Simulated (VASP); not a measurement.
# Rb2NiO2 (I4/mmm) in VASP: a series of runs, part 3 of 3

VASP 6.6.1. Earlier steps stand in the parts before.

## (4) Single point, PBEsol

This run uses another cell than the first one, of 20.99 Å³/atom.

Input file INCAR:

```
ALGO     = Normal         # electronic algorithm
EDIFF    = 1E-6           # SCF threshold, eV
ENCUT    = 520            # plane-wave cutoff, eV
GGA      = PS             # functional
ISIF     = 2              # what is computed and relaxed
ISMEAR   = 0              # smearing method
LASPH    = True           # aspherical terms in the spheres
LCHARG   = True           # write CHGCAR
LELF     = True           # ELF
LREAL    = False          # projectors in reciprocal space
LVHAR    = True         
LWAVE    = False          # write WAVECAR
NBANDS   = 28             # bands
NELM     = 60             # most SCF steps
PREC     = Accurate       # precision mode
SIGMA    = 0.02           # smearing width, eV
```

Input file KPOINTS:

```
k-points
0
Gamma
  10 10 10
```

Input file POSCAR:

```
Rb2NiO2
1.0
   -2.0259025250      2.0259025250      6.3928263547
    2.0259025250     -2.0259025250      6.3928263547
    2.0259025250      2.0259025250     -6.3928263547
Rb Ni O
2 1 2
Direct
    0.3451000000      0.3451000000      0.0000000000
    0.6549000000      0.6549000000      0.0000000000
    0.0000000000      0.0000000000      0.0000000000
    0.1273000000      0.1273000000      0.0000000000
    0.8727000000      0.8727000000      0.0000000000
```

Potentials or basis: VASP PAW PBE potentials, release 64 (Rb_sv, Ni, O).

Launch:

```
$ cat potpaw_PBE.64/Rb_sv/POTCAR potpaw_PBE.64/Ni/POTCAR potpaw_PBE.64/O/POTCAR > POTCAR
$ mpirun -np 1 vasp_std > vasp.out
```

OUTCAR:

```text
EDIFF = 1E-6
   ENCUT = 520
   GGA = PS
   ISIF = 2
   ISMEAR = 0
   LASPH = True
   LREAL = False
   NELM = 60
   PREC = Accurate

 ion  position               nearest neighbor table
   1  0.345  0.345  0.000-   4 2.78   5 2.89   5 2.89   5 2.89   5 2.89   3 3.48   3 3.48   3 3.48
                             3 3.48   2 3.76   2 3.76   2 3.76   2 3.76   2 3.96   3 4.41   2 5.67
   2  0.655  0.655  0.000-   5 2.78   4 2.89   4 2.89   4 2.89   4 2.89   3 3.48   3 3.48   3 3.48
                             3 3.48   1 3.76   1 3.76   1 3.76   1 3.76   1 3.96   3 4.41   1 5.67
   3  0.000  0.000  0.000-   4 1.63   5 1.63   2 3.48   1 3.48   2 3.48   2 3.48   2 3.48   1 3.48
                             1 3.48   1 3.48   1 4.41   2 4.41
   4  0.127  0.127  0.000-   3 1.63   1 2.78   2 2.89   2 2.89   2 2.89   2 2.89
   5  0.873  0.873  0.000-   3 1.63   2 2.78   1 2.89   1 2.89   1 2.89   1 2.89

  LATTYP: Found a body centered tetragonal cell.
 ALAT       =     4.0518050500
 C/A-ratio  =     3.1555448872

  Lattice vectors:

 A1 = (  -2.0259025250,   2.0259025250,   6.3928263547)
 A2 = (   2.0259025250,  -2.0259025250,   6.3928263547)
 A3 = (   2.0259025250,   2.0259025250,  -6.3928263547)

Analysis of symmetry for initial positions (statically):
=====================================================================
 Subroutine PRICEL returns:
 Original cell was already a primitive cell.

 Routine SETGRP: Setting up the symmetry group for a
 body centered tetragonal supercell.

 Subroutine GETGRP returns: Found 16 space group operations
 (whereof 16 operations were pure point group operations)
 out of a pool of 16 trial point group operations.

The static configuration has the point symmetry D_4h.

Analysis of symmetry for dynamics (positions and initial velocities):
=====================================================================
 Subroutine PRICEL returns:
 Original cell was already a primitive cell.

 Routine SETGRP: Setting up the symmetry group for a
 body centered tetragonal supercell.

[... 133 lines left out ...]
  Thomas-Fermi vector in A             =   2.323109
   LORBIT       =      0    0 simple, 1 ext, 2 COOP (PROOUT), +10 PAW based schemes
   GGA     = PS    functional components
   LHFCALC =     F    Hartree Fock is set to
   AEXX    =    0.0000 exact exchange contribution
   IVDW    =     0    specifies the selected vdW correction
   LEPSILON=     F    determine dielectric tensor
   LRPA    =     F    only Hartree local field effects (RPA)
 non-spin polarized calculation
 Gauss-broadening in eV      SIGMA  =   0.02
  energy-cutoff  :      520.00
  volume of cell :      104.95
 maximum number of plane-waves:      2856
 NGX is ok and might be reduce to    54
   NGX = 27   NGY = 27   NGZ = 27

 number of electron      39.9999997 magnetization

 Free energy of the ion-electron system (eV)
  ---------------------------------------------------
  ext. energy  EPLUGINS =         0.00000000
  ---------------------------------------------------
  free energy    TOTEN  =       -23.40139831 eV

  energy without entropy =      -23.39906075  energy(sigma->0) =      -23.40022953

 E-fermi :   1.5488     XC(G=0):  -9.0361

 val. band max:        1.5469082144   @ k =  -0.1000  -0.3000   0.1000
 cond. band min:       1.5525215111   @ k =  -0.3000   0.4000   0.3000
 fundamental gap:      0.0056132967
 Fermi energy:         1.5487949226

 k-point     1 :       0.0000    0.0000    0.0000
  band No.  band energies     occupation
      1     -24.8435      2.00000
      2     -24.6986      2.00000
      3     -16.4455      2.00000
      4     -15.8280      2.00000
      5      -9.4864      2.00000
      6      -8.9518      2.00000
[... 733 lines left out ...]
     27       8.6575      0.00000
     28       9.1987      0.00000

 [... further k-points ...]

------------------------ aborting loop because EDIFF is reached ----------------------------------------

  FORCE on cell =-STRESS in cart. coord.  units (eV):
  Direction    XX          YY          ZZ          XY          YZ          ZX
  --------------------------------------------------------------------------------------
  -------------------------------------------------------------------------------------
  Total        0.3386757      0.3386757      6.8106896      0.0000000      0.0000000     -0.0000000
  in kB        5.1701678      5.1701678    103.9708709      0.0000000      0.0000000     -0.0000000
  external PRESSURE =      38.1037355 kB  Pullay stress =       0.0000000 kB

 VOLUME and BASIS-vectors are now :
 -----------------------------------------------------------------------------
  energy-cutoff  :      520.00
  volume of cell :      104.95
      direct lattice vectors                 reciprocal lattice vectors
    -2.025902525  2.025902525  6.392826355     0.000000000  0.246803582  0.078212667
     2.025902525 -2.025902525  6.392826355     0.246803582  0.000000000  0.078212667
     2.025902525  2.025902525 -6.392826355     0.246803582  0.246803582  0.000000000

 POSITION                                       TOTAL-FORCE (eV/Angst)
 -----------------------------------------------------------------------------------
      0.00000      0.00000      4.41233        -0.000000     -0.000000      0.233423
      0.00000      0.00000      8.37332         0.000000      0.000000     -0.233423
      0.00000      0.00000      0.00000         0.000000      0.000000     -0.000000
      0.00000      0.00000      1.62761        -0.000000     -0.000000      1.842280
      0.00000      0.00000     11.15804         0.000000      0.000000     -1.842280
 -----------------------------------------------------------------------------------
    total drift:                                0.000000      0.000000     -0.000000

  FREE ENERGIE OF THE ION-ELECTRON SYSTEM (eV)
  ---------------------------------------------------
  free  energy   TOTEN  =       -23.4013983148 eV

  energy  without entropy=      -23.3990607494  energy(sigma->0) =      -23.40022953
```

Run time: 23 min. Hardware: 1 thread of Intel Xeon 8259CL, shared host; peak memory 0.6 GiB.

Results:

* Free energy: -23.4014 eV
* Pressure: 3.8 GPa
* Largest force: 1.842 eV/Å
* Band gap on the k mesh: zero (bands 20 and 21 overlap by 0.20 eV)

Forces in eV/Å, atoms in the order of the input:
```
Rb   0.000  0.000  0.233
Rb   0.000  0.000 -0.233
Ni   0.000  0.000  0.000
O    0.000  0.000  1.842
O    0.000  0.000 -1.842
```

Stress tensor (GPa, compression positive):
```
 0.52  0.00  0.00
 0.00  0.52  0.00
 0.00  0.00 10.40
```

Levels at points of the mesh, in eV from the Fermi level:
```csv
k point,band 17,band 18,band 19,band 20,band 21,band 22,band 23,band 24
"(0.00, 0.00, 0.00)",-1.66,-1.41,-1.20,0.15,0.15,2.60,4.03,5.42
"(0.50, 0.00, 0.00)",-1.55,-1.26,-0.95,-0.21,-0.05,3.19,5.18,5.27
"(0.50, 0.50, 0.00)",-1.34,-1.10,-0.51,0.10,0.11,2.96,3.98,5.06
"(0.50, 0.50, 0.50)",-1.91,-1.42,-1.20,0.13,0.13,3.67,3.85,4.40
```

Caveat: the stress differs along the axes, from 1 to 10 GPa; the PAW data sets were made with another functional, which shifts forces and pressure a little; the run has no spin polarisation. With open d or f shells a metallic result of PBEsol can be an artefact of self-interaction; +U or a hybrid may open a gap.

## (5) Single point, PBEsol

This run uses another cell than the first one, of 21.90 Å³/atom.

Input file INCAR:

```
SYSTEM = Rb2NiO2
  PREC = Accurate
  ENCUT = 520
  EDIFF = 1E-7
  ISMEAR = 0
  SIGMA = 0.02
  LREAL = .FALSE.
  LASPH = .TRUE.
  NELM = 100
  ALGO = Normal
  ISIF = 2
  LWAVE = .FALSE.
  LCHARG = .FALSE.
  GGA = PS
  NBANDS = 28
```

Input file KPOINTS:

```
regular mesh
0
G
  10 10 10
  0 0 0
```

POSCAR: that of step 4 with these lines changed.

```diff
@@ -2,5 +2,5 @@
 1.0
-   -2.0259025250      2.0259025250      6.3928263547
-    2.0259025250     -2.0259025250      6.3928263547
-    2.0259025250      2.0259025250     -6.3928263547
+   -2.0548479003      2.0548479003      6.4841647858
+    2.0548479003     -2.0548479003      6.4841647858
+    2.0548479003      2.0548479003     -6.4841647858
 Rb Ni O
```

Launch:

```
$ cat potpaw_PBE.64/Rb_sv/POTCAR potpaw_PBE.64/Ni/POTCAR potpaw_PBE.64/O/POTCAR > POTCAR
$ mpirun -np 1 vasp_std > vasp.out
```

Wall time 28 min (1 thread of Intel Xeon 8259CL, shared host); peak memory 0.6 GiB.

Results (log left out):

```
Free energy            : -23.4744 eV
Pressure               : 1.3 GPa
Largest force          : 1.057 eV/Å
Band gap on the k mesh : zero (bands 20 and 21 overlap by 0.18 eV)
```

Forces on the atoms (eV/Å):
```
Rb   0.000  0.000  0.216
Rb   0.000  0.000 -0.216
Ni   0.000  0.000  0.000
O    0.000  0.000  1.057
O    0.000  0.000 -1.057
```

Stress tensor (GPa, compression positive):
```
-0.53  0.00  0.00
 0.00 -0.53  0.00
 0.00  0.00  4.90
```

Levels at points of the mesh, in eV from the Fermi level:
```
           k point  band 16  band 17  band 18  band 19  band 20  band 21  band 22  band 23  band 24  band 25
(0.00, 0.00, 0.00)    -2.49    -1.60    -1.31    -1.12     0.13     0.13     2.46     4.12     5.44     5.68
(0.50, 0.00, 0.00)    -2.80    -1.45    -1.17    -0.89    -0.20    -0.04     3.17     5.10     5.21     5.24
(0.50, 0.50, 0.00)    -2.57    -1.25    -1.03    -0.49     0.08     0.10     3.04     3.98     5.05     5.21
(0.50, 0.50, 0.50)    -2.41    -1.83    -1.31    -1.12     0.13     0.13     3.53     3.93     4.21     5.77
```

Caveat: the stress differs along the axes, from -1 to 5 GPa; the PAW data sets were made with another functional, which shifts forces and pressure a little; the run has no spin polarisation. With open d or f shells a metallic result of PBEsol can be an artefact of self-interaction; +U or a hybrid may open a gap.

## (6) Single point, PBEsol

This run uses another cell than the first one, of 22.82 Å³/atom.

Input file INCAR:

```
SYSTEM = Rb2NiO2
PREC = Accurate
ENCUT = 520
EDIFF = 1E-7
ISMEAR = 0
SIGMA = 0.02
LREAL = .False.
LASPH = .True.
NELM = 100
ALGO = Normal
ISIF = 2
LWAVE = .False.
LCHARG = .True.
GGA = PS
LELF = .True.
LVHAR = .True.
NBANDS = 28
```

Input file KPOINTS:

```
Automatic mesh
0
Gamma
  10 10 10
  0 0 0
```

POSCAR: that of step 5 with these lines changed.

```diff
@@ -2,5 +2,5 @@
 1.0
-   -2.0548479003      2.0548479003      6.4841647858
-    2.0548479003     -2.0548479003      6.4841647858
-    2.0548479003      2.0548479003     -6.4841647858
+   -2.0830000000      2.0830000000      6.5730000000
+    2.0830000000     -2.0830000000      6.5730000000
+    2.0830000000      2.0830000000     -6.5730000000
 Rb Ni O
```

Potentials or basis: VASP PAW PBE potentials, release 64 (Rb_sv, Ni, O).

Launch:

```
$ cat potpaw_PBE.64/Rb_sv/POTCAR potpaw_PBE.64/Ni/POTCAR potpaw_PBE.64/O/POTCAR > POTCAR
$ mpirun -np 1 vasp_std > vasp.out
```

OUTCAR:

```text
SYSTEM = Rb2NiO2
   PREC = Accurate
   ENCUT = 520
   EDIFF = 1E-7
   ISMEAR = 0
   LREAL = .False.
   LASPH = .True.
   NELM = 100
   ISIF = 2
   GGA = PS

 ion  position               nearest neighbor table
   1  0.345  0.345  0.000-   4 2.86   5 2.97   5 2.97   5 2.97   5 2.97   3 3.58   3 3.58   3 3.58
                             3 3.58   2 3.86   2 3.86   2 3.86   2 3.86   2 4.07
   2  0.655  0.655  0.000-   5 2.86   4 2.97   4 2.97   4 2.97   4 2.97   3 3.58   3 3.58   3 3.58
                             3 3.58   1 3.86   1 3.86   1 3.86   1 3.86   1 4.07
   3  0.000  0.000  0.000-   4 1.67   5 1.67   2 3.58   1 3.58   2 3.58   2 3.58   2 3.58   1 3.58
                             1 3.58   1 3.58
   4  0.127  0.127  0.000-   3 1.67   1 2.86   2 2.97   2 2.97   2 2.97   2 2.97
   5  0.873  0.873  0.000-   3 1.67   2 2.86   1 2.97   1 2.97   1 2.97   1 2.97

  LATTYP: Found a body centered tetragonal cell.
 ALAT       =     4.1660000000
 C/A-ratio  =     3.1555448872

  Lattice vectors:

 A1 = (  -2.0830000000,   2.0830000000,   6.5730000000)
 A2 = (   2.0830000000,  -2.0830000000,   6.5730000000)
 A3 = (   2.0830000000,   2.0830000000,  -6.5730000000)

Analysis of symmetry for initial positions (statically):
=====================================================================
 Subroutine PRICEL returns:
 Original cell was already a primitive cell.

 Routine SETGRP: Setting up the symmetry group for a
 body centered tetragonal supercell.

 Subroutine GETGRP returns: Found 16 space group operations
 (whereof 16 operations were pure point group operations)
 out of a pool of 16 trial point group operations.

The static configuration has the point symmetry D_4h.

Analysis of symmetry for dynamics (positions and initial velocities):
=====================================================================
 Subroutine PRICEL returns:
 Original cell was already a primitive cell.

 Routine SETGRP: Setting up the symmetry group for a
 body centered tetragonal supercell.

 Subroutine GETGRP returns: Found 16 space group operations
 (whereof 16 operations were pure point group operations)
 out of a pool of 16 trial point group operations.
[... 131 lines left out ...]
   LORBIT       =      0    0 simple, 1 ext, 2 COOP (PROOUT), +10 PAW based schemes
   GGA     = PS    functional components
   LHFCALC =     F    Hartree Fock is set to
   AEXX    =    0.0000 exact exchange contribution
   IVDW    =     0    specifies the selected vdW correction
   LEPSILON=     F    determine dielectric tensor
   LRPA    =     F    only Hartree local field effects (RPA)
 non-spin polarized calculation
 Gauss-broadening in eV      SIGMA  =   0.02
  energy-cutoff  :      520.00
  volume of cell :      114.08
 maximum number of plane-waves:      3098
 NGX is ok and might be reduce to    54
   NGX = 27   NGY = 27   NGZ = 27

 number of electron      40.0000005 magnetization

 Free energy of the ion-electron system (eV)
  ---------------------------------------------------
  ext. energy  EPLUGINS =         0.00000000
  ---------------------------------------------------
  free energy    TOTEN  =       -23.48318801 eV

  energy without entropy =      -23.48011934  energy(sigma->0) =      -23.48165367

 E-fermi :   1.0648     XC(G=0):  -8.6450

 val. band max:        1.0644284332   @ k =   0.5000   0.2000  -0.0000
 cond. band min:       1.0651321398   @ k =  -0.3000   0.4000   0.1000
 fundamental gap:      0.0007037066
 Fermi energy:         1.0648138065

 k-point     1 :       0.0000    0.0000    0.0000
  band No.  band energies     occupation
      1     -25.3430      2.00000
      2     -25.2401      2.00000
      3     -16.5276      2.00000
      4     -16.0168      2.00000
      5      -9.8728      2.00000
      6      -9.4402      2.00000
[... 733 lines left out ...]
     27       7.9382      0.00000
     28       8.3977      0.00000

 [... further k-points ...]

------------------------ aborting loop because EDIFF is reached ----------------------------------------

  FORCE on cell =-STRESS in cart. coord.  units (eV):
  Direction    XX          YY          ZZ          XY          YZ          ZX
  --------------------------------------------------------------------------------------
  -------------------------------------------------------------------------------------
  Total       -0.9555062     -0.9555062      0.3433296      0.0000000      0.0000000      0.0000000
  in kB      -13.4196722    -13.4196722      4.8219159      0.0000000      0.0000000      0.0000000
  external PRESSURE =      -7.3391428 kB  Pullay stress =       0.0000000 kB

 VOLUME and BASIS-vectors are now :
 -----------------------------------------------------------------------------
  energy-cutoff  :      520.00
  volume of cell :      114.08
      direct lattice vectors                 reciprocal lattice vectors
    -2.083000000  2.083000000  6.573000000     0.000000000  0.240038406  0.076068766
     2.083000000 -2.083000000  6.573000000     0.240038406  0.000000000  0.076068766
     2.083000000  2.083000000 -6.573000000     0.240038406  0.240038406  0.000000000

 POSITION                                       TOTAL-FORCE (eV/Angst)
 -----------------------------------------------------------------------------------
      0.00000      0.00000      4.53668        -0.000000     -0.000000      0.201833
      0.00000      0.00000      8.60932         0.000000      0.000000     -0.201833
      0.00000      0.00000      0.00000         0.000000      0.000000     -0.000000
      0.00000      0.00000      1.67349        -0.000000     -0.000000      0.387306
      0.00000      0.00000     11.47251        -0.000000     -0.000000     -0.387306
 -----------------------------------------------------------------------------------
    total drift:                                0.000000      0.000000     -0.000000

  FREE ENERGIE OF THE ION-ELECTRON SYSTEM (eV)
  ---------------------------------------------------
  free  energy   TOTEN  =       -23.4831880059 eV

  energy  without entropy=      -23.4801193372  energy(sigma->0) =      -23.48165367
```

stdout:

```text
POSCAR found type information on POSCAR RbNiO
 POSCAR found :  3 types and       5 ions
 scaLAPACK will be used
 -----------------------------------------------------------------------------
|                                                                             |
|                                                                             |
|     You enforced a specific xc type in the INCAR file but a different       |
|     I HOPE YOU KNOW WHAT YOU ARE DOING!                                     |
|                                                                             |
 -----------------------------------------------------------------------------

 LDA part: xc-table for (Slater+PW92), standard interpolation
 POSCAR, INCAR and KPOINTS ok, starting setup
 FFT: planning ... GRIDC
 FFT: planning ... GRID_SOFT
 FFT: planning ... GRID
 WAVECAR not read
 entering main loop
```

Run time: 29 min. Hardware: 1 thread of Intel Xeon 8259CL, shared host; peak memory 0.61 GiB.

Results:

- Free energy: -23.4832 eV
- Pressure: -0.7 GPa
- Largest force: 0.387 eV/Å
- Band gap on the k mesh: zero (bands 20 and 21 overlap by 0.16 eV)

Forces on the atoms (eV/Å):
```
Rb   0.000  0.000  0.202
Rb   0.000  0.000 -0.202
Ni   0.000  0.000  0.000
O    0.000  0.000  0.387
O    0.000  0.000 -0.387
```

Caveat: the PAW data sets were made with another functional, which shifts forces and pressure a little; the run has no spin polarisation. Spin polarisation is off, so any magnetic state and its effect on volume and gap are missing.

## (7) Summary

| cell | gap on the mesh (eV) | pressure (GPa) | largest force (eV/Å) |
| --- | --- | --- | --- |
| a = 6.687 Å, angles 146.4, 146.4, 48.3°, 5 atoms | none | 16.0 | 5.15 |
| a = 6.850 Å, angles 146.4, 146.4, 48.3°, 5 atoms | none | 8.8 | 3.29 |
| a = 7.005 Å, angles 146.4, 146.4, 48.3°, 5 atoms | none | 3.8 | 1.84 |
| a = 7.106 Å, angles 146.4, 146.4, 48.3°, 5 atoms | none | 1.3 | 1.06 |
| a = 7.203 Å, angles 146.4, 146.4, 48.3°, 5 atoms | none | -0.7 | 0.39 |

Alike in all rows: task single point; level PBEsol; potentials or basis VASP PAW PBE potentials, release 64 (Rb_sv, Ni, O); no spin polarisation; k mesh 10 × 10 × 10; cutoff (eV) 520; smearing gaussian 0.02 eV.

Caveats: the PAW data sets were made with another functional, which shifts forces and pressure a little; the run has no spin polarisation; the stress differs along the axes, from 6 to 37 GPa (at least some runs); the stress differs along the axes, from 3 to 21 GPa (at least some runs); the stress differs along the axes, from 1 to 10 GPa (at least some runs); the stress differs along the axes, from -1 to 5 GPa (at least some runs).

Absolute energies hang on the potentials; compare differences alone.
